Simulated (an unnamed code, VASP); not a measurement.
# Mg23NiH48 (Ni_Mg): VASP beside the unnamed code, part 2 of 2

Aim: how closely do two programs agree when they are given the same cell, functional and k mesh?  The structure shown is the end of the VASP relaxation below.

VASP 6.6.1 and the unnamed code.

So far: The starting structure; VASP: relaxation, PBEsol.

### 3. The unnamed code: single point, PBEsol

Level of this step: the unnamed code beside VASP: Kohn-Sham DFT, plane waves, PBEsol (unnamed code).

The unnamed code runs on its default PAW (the set named soft_2) files.

The same cell, functional, mesh and smearing now go to the unnamed code, which takes its cutoff from its data sets.

input.yaml

```yaml
crystal:
  lattice:
    - [8.90881007, 0.0, 0.0]
    - [0.0, 8.90881007, 0.0]
    - [0.0, 0.0, 8.95930134]
  atoms:
    - { symbol: Mg, position: [0.25164699, 0.25157205, 0.16675575] }
    - { symbol: Mg, position: [5.262e-05, 0.99994353, 0.00096473] }
    - { symbol: Mg, position: [0.25198088, 0.25184097, 0.49453771] }
    - { symbol: Mg, position: [4.623e-05, 0.99983224, 0.33244136] }
    - { symbol: Mg, position: [0.25214502, 0.25220348, 0.83895296] }
    - { symbol: Mg, position: [5.474e-05, 0.99982255, 0.66676388] }
    - { symbol: Mg, position: [0.25341225, 0.74654864, 0.16661034] }
    - { symbol: Mg, position: [0.99993453, 0.49996772, 1.82e-06] }
    - { symbol: Mg, position: [0.24846197, 0.75169978, 0.50318536] }
    - { symbol: Mg, position: [0.00020446, 0.50007506, 0.33347342] }
    - { symbol: Mg, position: [0.24784614, 0.75216523, 0.83001632] }
    - { symbol: Mg, position: [3.542e-05, 0.50005332, 0.66675308] }
    - { symbol: Mg, position: [0.7466804, 0.25327753, 0.16690351] }
    - { symbol: Mg, position: [0.50001767, 0.0001042, 0.99999906] }
    - { symbol: Mg, position: [0.75245147, 0.24775107, 0.50347021] }
    - { symbol: Mg, position: [0.49997468, 0.99988929, 0.33347946] }
    - { symbol: Mg, position: [0.7517399, 0.24831172, 0.83021655] }
    - { symbol: Mg, position: [0.50008853, 0.9999879, 0.66675375] }
    - { symbol: Mg, position: [0.74859032, 0.74854731, 0.1668154] }
    - { symbol: Mg, position: [0.50101467, 0.49912926, 0.9923104] }
    - { symbol: Mg, position: [0.74785316, 0.74772717, 0.49474444] }
    - { symbol: Mg, position: [0.49914262, 0.50094853, 0.34164428] }
    - { symbol: Mg, position: [0.74785504, 0.74791876, 0.83900627] }
    - { symbol: H, position: [0.35086824, 0.35051528, 0.00033539] }
    - { symbol: H, position: [0.40241818, 0.09831177, 0.16680427] }
    - { symbol: H, position: [0.15305687, 0.1529628, 0.00091137] }
    - { symbol: H, position: [0.09843044, 0.40243966, 0.16669057] }
    - { symbol: H, position: [0.35066123, 0.35056534, 0.33333783] }
    - { symbol: H, position: [0.40659521, 0.10443217, 0.50118903] }
    - { symbol: H, position: [0.15286588, 0.15294463, 0.33244367] }
    - { symbol: H, position: [0.10488988, 0.4067736, 0.50131239] }
    - { symbol: H, position: [0.37973361, 0.37857372, 0.66642726] }
    - { symbol: H, position: [0.40679157, 0.10480151, 0.83216829] }
    - { symbol: H, position: [0.16155327, 0.16160922, 0.66684503] }
    - { symbol: H, position: [0.10463228, 0.40670548, 0.83229328] }
    - { symbol: H, position: [0.35218496, 0.8425566, 0.99633945] }
    - { symbol: H, position: [0.40505527, 0.59483661, 0.16627106] }
    - { symbol: H, position: [0.1574722, 0.64779836, 0.99631361] }
    - { symbol: H, position: [0.10026497, 0.89967525, 0.16667934] }
    - { symbol: H, position: [0.35211091, 0.84264936, 0.33659674] }
    - { symbol: H, position: [0.41063346, 0.59023467, 0.53590905], spin: 0.6 }
    - { symbol: H, position: [0.15755753, 0.6478072, 0.33670275] }
    - { symbol: H, position: [0.0965329, 0.903401, 0.5005402] }
    - { symbol: H, position: [0.34132341, 0.85612001, 0.66684283] }
    - { symbol: H, position: [0.41075871, 0.58901125, 0.79583461] }
    - { symbol: H, position: [0.14418926, 0.6585254, 0.66675694] }
    - { symbol: H, position: [0.0963346, 0.90349664, 0.83289117] }
    - { symbol: H, position: [0.84260574, 0.35206721, 0.99681926] }
    - { symbol: H, position: [0.89978222, 0.10010471, 0.16674186] }
    - { symbol: H, position: [0.64784275, 0.15752262, 0.9967683] }
    - { symbol: H, position: [0.59496694, 0.40505598, 0.16758903] }
    - { symbol: H, position: [0.84283365, 0.35200656, 0.33711342] }
    - { symbol: H, position: [0.90371051, 0.09617913, 0.50061858] }
    - { symbol: H, position: [0.64780949, 0.15750596, 0.33725291] }
    - { symbol: H, position: [0.5901426, 0.41153898, 0.53785222] }
    - { symbol: H, position: [0.85640814, 0.34105368, 0.66670967] }
    - { symbol: H, position: [0.90342262, 0.09635282, 0.83293205] }
    - { symbol: H, position: [0.65864543, 0.14410936, 0.66662076] }
    - { symbol: H, position: [0.59023169, 0.41022488, 0.79799013], spin: 0.6 }
    - { symbol: H, position: [0.84708669, 0.84697918, 0.00093047] }
    - { symbol: H, position: [0.90182231, 0.59763707, 0.16681428] }
    - { symbol: H, position: [0.64952466, 0.64933984, 0.00051325] }
    - { symbol: H, position: [0.59764796, 0.90177994, 0.16670031] }
    - { symbol: H, position: [0.84697807, 0.84704161, 0.33268374] }
    - { symbol: H, position: [0.89562008, 0.59333879, 0.50114489] }
    - { symbol: H, position: [0.64937981, 0.64954002, 0.33317126] }
    - { symbol: H, position: [0.59322739, 0.89526277, 0.50126927] }
    - { symbol: H, position: [0.83844805, 0.83846992, 0.66681694] }
    - { symbol: H, position: [0.89533646, 0.5932173, 0.83223247] }
    - { symbol: H, position: [0.62177969, 0.62205871, 0.6674287], spin: 0.6 }
    - { symbol: H, position: [0.5933612, 0.89558228, 0.83236259] }
    - { symbol: Ni, position: [0.50060194, 0.50038599, 0.66698771], spin: 0.6 }
total_charge: 1
hamiltonian:
  xc: pbesol
  pseudopotentials: { kind: paw }
magnetization:
  spin_polarized: true
kpoints:
  mp_grid: { grid: [2, 2, 2] }
scf:
  occupations: { method: gaussian, width: 0.05 }
  n_extra_bands: 25
output:
  forces: true
  eigenvalues: true
  write_density: true
  write_potential: true
  elf: true
  volumetric_format: npy
```

Started as:

```sh
$ dft run input.yaml --threads 16 --pin off --max-ram 36864MiB --backend cpu --events-out ev --progress --plain --runs-dir out
```

Numbers of over 12 decimals in the logs are rounded to 6 here.

The log of the run:

```text
Warning: the band count 173 (scf.n_extra_bands) hosts the net moment |M| = 2.4000 μB (N_el = 295) but caps the reachable moment at 2·n_bands − N_el = 51.0000 μB, below the 221 bands that the automatic rule leaves for it — a moment growing past the seed, or the majority channel's smearing tail, pins there with fewer empty majority states than that count leaves; raise or omit scf.n_extra_bands unless the cap is intended
scf.n_extra_bands = 25 over 148 filled bands (N_el = 295.0): the run solves 173 bands
Engine: dft, aarch64-unknown-linux-gnu
Pseudopotentials: kind: paw
Pseudopotential: Mg, paw, valence charge 10, recommended cutoff 420 eV (normal), Mg.paw
Pseudopotential: H, paw, valence charge 1, recommended cutoff 420 eV (normal), H.paw
Pseudopotential: Ni, paw, valence charge 18, recommended cutoff 420 eV (normal), Ni.paw
Functional definition: PBEsol
  exchange = pbesol_x
  correlation = pbesol_c
Crystal: 72 atoms, lattice volume = 711.072 Å³
Basis set: ecut = 420 eV, 13885 PW (Γ), exchange–correlation on 120×120×120 points (8 copies of the dense FFT grid, shifted against one another)
Bands: 173, of which v1, the nominal top of the filled ones, is band 148 counted from 1 (147 counted from 0)
Symmetry: 1 space group operations
Space group: P1 (ITA 1), of the structure as read, at distance tolerance 8.9e-5 Å
Magnetic group: BNS 1.1 (UNI 1), of the structure as read, at distance tolerance 8.9e-5 Å
k-points: 8
Non-local potential: Mg, projectors of the file, l = 0: 3, l = 1: 2, l = 2: 1
Non-local potential: H, projectors of the file, l = 0: 2, l = 1: 1
Non-local potential: Ni, projectors of the file, l = 0: 3, l = 1: 2, l = 2: 3, l = 3: 1
PAW form: soft (Blöchl's): semilocal exchange-correlation on the pseudo side does not see the compensation charge
PAW frozen core: Mg, regenerated for the run's functional, and the local potential with it (the file was generated under x = pbe(κ = 0.804, μ = 0.219515), c = pbe(β = 0.066725))
PAW frozen core: Ni, regenerated for the run's functional, and the local potential with it (the file was generated under x = pbe(κ = 0.804, μ = 0.219515), c = pbe(β = 0.066725))
PAW one-centre angular grid: Mg, 110 points (default); XC on 64 Gauss nodes
PAW one-centre angular grid: H, 110 points (default); XC on 64 Gauss nodes
PAW one-centre angular grid: Ni, 590 points (default); XC on 64 Gauss nodes
Initial density: superposition of atomic densities (chi_scale 0.1, normalization cell, long waves kept (reshape's long-wave potential 0.41 eV rms))
Starting moments: Σ|m| = 2.4 μB on 4 of 72 sites
Initial wavefunctions: pseudopotential atomic-orbital guess
Functional: x = pbesol(κ = 0.804, μ = 0.123457), c = pbesol(β = 0.046)
SCF iter   1: F=—  HF=-50568.248027 eV  |F-HF|=—  |Δ(HF+E_count)|=         —  Δρ=6.14e-2 (↑6.14e-2 ↓5.67e-2)  dr2=8.09e1  dr2_m=5.29e-1  M=0.929 μB ∫|m|=1.116 μB  β_m=0.30  ethr=3.10e-3  ⟨swp⟩=8.2  Hψ=10925  notcnv=0  defer=3
Mixer restart at iter 1: flushing history
preconditioner: auto → Resta (q_TF=auto, 2.356 Å⁻¹)  ε∞=4.2  [insulator: Δε(μ)=0.056 eV  Ē_g=7.896 eV  σ=0.050 eV  W_gap=0.57  n_scr=170 (ndim 8)  ℏωp=14.1 eV  f_vac=0.000  D(μ)=5.43/eV (n_scr^D=18)  ε∞_Penn≈4.2]
spin=Collinear: Resta preconditioning applied to the charge; magnetization (m = ρ↑ − ρ↓) channel mixes plain (no charge-response kernel on spin).
SCF iter   2: F=—  HF=-50553.385987 eV  |F-HF|=—  |Δ(HF+E_count)|=    1.49e1  Δρ=3.37e-2 (↑3.27e-2 ↓3.37e-2)  dr2=2.55e1  dr2_m=2.48e-1  M=1.000 μB ∫|m|=1.132 μB  β_m=0.31  ethr=3.10e-3  ⟨swp⟩=4.6  Hψ=7329  notcnv=0  defer=300
SCF iter   3: F=—  HF=-50551.157619 eV  |F-HF|=—  |Δ(HF+E_count)|=    2.23e0  Δρ=2.10e-2 (↑1.96e-2 ↓2.10e-2)  dr2=1.08e1  dr2_m=1.91e-1  M=1.000 μB ∫|m|=1.134 μB  β_m=0.46  ethr=3.10e-3  ⟨swp⟩=3.1  Hψ=5826  notcnv=0  defer=305
SCF iter   4: F=—  HF=-50548.737762 eV  |F-HF|=—  |Δ(HF+E_count)|=    2.42e0  Δρ=6.45e-3 (↑5.22e-3 ↓6.45e-3)  dr2=9.84e-1  dr2_m=2.37e-2  M=1.000 μB ∫|m|=1.122 μB  β_m=0.50  ethr=3.10e-3  ⟨swp⟩=2.2  Hψ=4106  notcnv=0  defer=308
SCF iter   5: F=—  HF=-50548.757353 eV  |F-HF|=—  |Δ(HF+E_count)|=   1.96e-2  Δρ=2.90e-3 (↑2.03e-3 ↓2.90e-3)  dr2=1.30e-1  dr2_m=8.56e-3  M=1.000 μB ∫|m|=1.134 μB  β_m=0.72  ethr=3.34e-4  ⟨swp⟩=3.0  Hψ=3770  notcnv=0  defer=308
SCF iter   6: F=—  HF=-50548.778621 eV  |F-HF|=—  |Δ(HF+E_count)|=   2.13e-2  Δρ=6.63e-4 (↑6.47e-4 ↓6.63e-4)  dr2=8.55e-3  dr2_m=4.80e-5  M=1.000 μB ∫|m|=1.151 μB  β_m=0.86  ethr=4.42e-5  ⟨swp⟩=3.0  Hψ=4106  notcnv=0  defer=308
SCF iter   7: F=—  HF=-50548.780086 eV  |F-HF|=—  |Δ(HF+E_count)|=   1.47e-3  Δρ=2.76e-4 (↑2.76e-4 ↓2.32e-4)  dr2=1.36e-3  dr2_m=1.37e-5  M=1.000 μB ∫|m|=1.154 μB  β_m=0.84  ethr=2.90e-6  ⟨swp⟩=2.0  Hψ=4163  notcnv=0  defer=308
SCF iter   8: F=—  HF=-50548.779995 eV  |F-HF|=—  |Δ(HF+E_count)|=   9.15e-5  Δρ=4.02e-5 (↑2.88e-5 ↓4.02e-5)  dr2=1.32e-5  dr2_m=4.70e-6  M=1.000 μB ∫|m|=1.155 μB  β_m=0.91  ethr=4.60e-7  ⟨swp⟩=2.0  Hψ=5144  notcnv=0  defer=308
SCF iter   9: F=—  HF=-50548.779709 eV  |F-HF|=—  |Δ(HF+E_count)|=   2.85e-4  Δρ=1.09e-5 (↑7.26e-6 ↓1.09e-5)  dr2=1.73e-6  dr2_m=1.65e-7  M=1.000 μB ∫|m|=1.154 μB  β_m=0.96  ethr=4.48e-9  ⟨swp⟩=2.0  Hψ=4278  notcnv=0  defer=308
SCF iter  10: F=—  HF=-50548.779710 eV  |F-HF|=—  |Δ(HF+E_count)|=   1.56e-7  Δρ=2.06e-6 (↑2.06e-6 ↓1.53e-6)  dr2=8.73e-8  dr2_m=3.43e-9  M=1.000 μB ∫|m|=1.154 μB  β_m=0.96  ethr=5.88e-10  ⟨swp⟩=2.0  Hψ=4142  notcnv=0  defer=308
SCF iter  11: F=-50548.779710 eV  HF=-50548.779710 eV  |F-HF|=2.25e-8  |Δ(HF+E_count)|=   3.97e-9  Δρ=1.18e-6 (↑1.18e-6 ↓1.04e-6)  dr2=2.08e-8  dr2_m=1.11e-10  M=1.000 μB ∫|m|=1.154 μB  ethr=2.96e-11  ⟨swp⟩=14.2  Hψ=22021  notcnv=0
SCF 1 converged in 11 iterations: F = -50548.779710 eV  dr2 = 2.08e-8
  greatest PAW one-centre occupation: 1.001 electrons in one spin orbital (limit 2), on the Ni atom at site 71 (counted from 0), in its partial waves of l = 1
SCF converged after 11 iterations
Magnetization: 1.0000 μB (148.0000 up, 147.0000 down)
Absolute magnetization: 1.1533 μB (∫|ρ↑−ρ↓|, with the PAW one-centre terms)
Spin contamination: 0.0035 ħ² per cell (⟨S²⟩ above its minimum at these occupations)
Per-site moments (μB) at R_I (Å): [(-5.4747151232927395e-5, 0.790063), (0.000148106, 0.794971), (1.8850999238005823e-5, 0.785426), (0.000148194, 0.794786), (1.729172056787427e-5, 0.785392), (-1.642919435769048e-6, 0.792110), (0.00120666, 0.788280), (0.000402551, 0.793615), (0.00491125, 0.789055), (0.000400523, 0.793259), (0.00424434, 0.787020), (-7.420452660133607e-5, 0.787264), (0.00121001, 0.788639), (0.000401095,  [...]
Free energy (F): -50548.779710 eV
Harris-Foulkes:  -50548.779710 eV  (|F-HF|=2.25e-8)
Internal energy: -50548.779709 eV  (E = F + TS)
E sigma→0 (E₀):  -50548.779710 eV
Entropy (-TS):   -0.000000 eV (-0.000 meV/atom)
Fermi energy:    4.086803 eV
--- Per-component energies (eV) ---
  E_band       = -9088.079234
  E_kinetic    = 2679.095639
  E_local      = -45012.395831  (includes V_loc(G=0)·N_el)
  E_nonlocal   = 2898.636337
  E_hartree    = 16507.736682
  E_xc         = -1169.007694
  E_vxc        = -1518.924982  (∫ρ·V_xc dr)
  E_paw        = -8075.886640  (= ΣΔE_a)
  E_vpaw       = -1149.917279  (= ΣTr[D̂ρ^β])
  E_aug_tail   = -0.059232  (compensation charges beyond the density's cutoff)
  E_ewald      = -18378.450091
  E_core_change = 1.551121  (= ΣΔE_core)
  E_smearing   = -0.000000  (= −TS)
  E_closure    = -0.000000  (closes the sum)
  E_deformation_potential = 10.396612  (in the stress; not in F)
  Σ components = -50548.779710   (vs F -50548.779710, Δ=0.00e0)
--- Forces (eV/Å), atoms counted from 1 ---
  atom   1  Mg    -0.00323866    -0.00199465    -0.00017661
  atom   2  Mg    -0.00423804     0.00613524     0.01482901
  atom   3  Mg    -0.00433988    -0.00540989    -0.00780076
  atom   4  Mg     0.00217284    -0.00227764    -0.01221649
  atom   5  Mg    -0.00538705    -0.00358010     0.00556604
  atom   6  Mg    -0.00236112     0.00301823    -0.00043388
  atom   7  Mg     0.00472070    -0.00411981    -0.00242540
  atom   8  Mg    -0.00122571    -0.00339611    -0.00492563
  atom   9  Mg     0.00703776    -0.00718188    -0.00123239
  atom  10  Mg    -0.00033399    -0.00177179     0.00645927
  atom  11  Mg     0.00101504    -0.00056071     0.00060637
  atom  12  Mg     0.00113350    -0.00232125    -0.00085109
  atom  13  Mg    -0.00632557     0.00701300     0.00031629
  atom  14  Mg     0.00278706     0.00283190    -0.00485625
  atom  15  Mg    -0.00062439     0.00009767    -0.00278110
  atom  16  Mg     0.00110691     0.00120021     0.00627762
  atom  17  Mg    -0.00602167     0.00619091     0.00740735
  atom  18  Mg    -0.00025973     0.00155160    -0.00077171
  atom  19  Mg     0.00076448     0.00194207     0.00156012
  atom  20  Mg     0.00872122    -0.00787915     0.01655218
  atom  21  Mg     0.00552789     0.00431379    -0.00739305
  atom  22  Mg    -0.00486036     0.00501143    -0.02110127
  atom  23  Mg     0.00332417     0.00493399     0.00527865
  atom  24  H     -0.00996922    -0.00501466     0.00436678
[...]
atom  65  H     -0.00044224    -0.00297791     0.00037221
  atom  66  H      0.00693259     0.00273588    -0.00436347
  atom  67  H     -0.00354504    -0.00324704    -0.00030543
  atom  68  H     -0.00297755    -0.00450500    -0.00063127
  atom  69  H     -0.00351919    -0.00309004     0.00078879
  atom  70  H     -0.03368071    -0.03331799    -0.00417993
  atom  71  H     -0.00210302    -0.00087663     0.00099855
  atom  72  Ni    -0.00034475    -0.01059340    -0.01112336
  max |Σ_I F_I| component: 1.90e-6 eV/Å
--- Band table (eV; the first three rows and the last of 16) ---
  k-point 0 ↑: bands = [... 144 lower, 1.7986, 1.8143, 1.8582, 3.9198, 4.2853, 6.7204, 6.8184, 7.0205, ... 21 higher]
  k-point 1 ↑: bands = [... 144 lower, 1.8652, 2.0407, 2.0620, 3.8938, 4.2592, 5.8029, 5.9633, 6.0956, ... 21 higher]
  k-point 2 ↑: bands = [... 144 lower, 1.7648, 1.9408, 2.1537, 3.8484, 4.2827, 6.6242, 6.6639, 6.7453, ... 21 higher]
  k-point 7 ↓: bands = [... 144 lower, 1.9149, 1.9459, 1.9561, 4.4999, 4.5786, 6.1693, 6.2093, 6.2422, ... 21 higher]
```

Elapsed: 21 s, on 16 threads of Arm Neoverse V2, shared host; peak memory 6.6 GiB; 5.2 min of CPU time.

The column dr2 measures how far the density is from self-consistency, as an energy; F and HF (Harris–Foulkes) agree once it is small.

### 4. Comparison

Known differences besides the PAW data sets themselves: the data sets hold 295 valence electrons in the unnamed code (default PAW (the set named soft_2) files) and 103 in VASP; the cutoff is 420 eV in the unnamed code and 300 eV in VASP (PREC = Normal, projectors in real space); the unnamed code makes its cores anew for this functional, VASP keeps those of its PBE data sets; VASP leaves aspherical gradient terms in its spheres out (LASPH is not set), the unnamed code keeps them; site moments are counted in spheres of each program's own size. Total energies have different zeros and are not compared.

Compared:

| quantity | unnamed code | VASP | difference |
| --- | --- | --- | --- |
| gap on the k mesh (eV) | 0.339 | 0.307 | +0.032 |
| total moment (μB) | 1.00 | 1.00 | 0.00 |
| moment on Ni72 (μB) | 0.42 | 0.43 | -0.01 |

At this near-relaxed geometry the largest component of a force difference is 30 meV/Å.

### 5. What came out

| Quantity | Value |
| --- | --- |
| difference in gap on the k mesh (single point, PBEsol) | 0.032 eV |

In words: The difference in gap on the k mesh is 0.032 eV (single point, PBEsol), within the 0.08 eV picked in this series as the mark of a large difference. Differences of this kind measure data sets and numerical settings, not the functional's error against experiment.

[Lines on the potential files, build, host, timing and source positions are cut from VASP's logs without a mark.]

[Logs are printed without paths, hosts, clocks, repeated set-up lines and the standing remarks that a program may print on its own settings, such as how far it seeks lower states.]

[Hosts, paths, dates, database ids (printed as entryN), source tags and the programs' standing remarks are cut or masked in the printed files.]
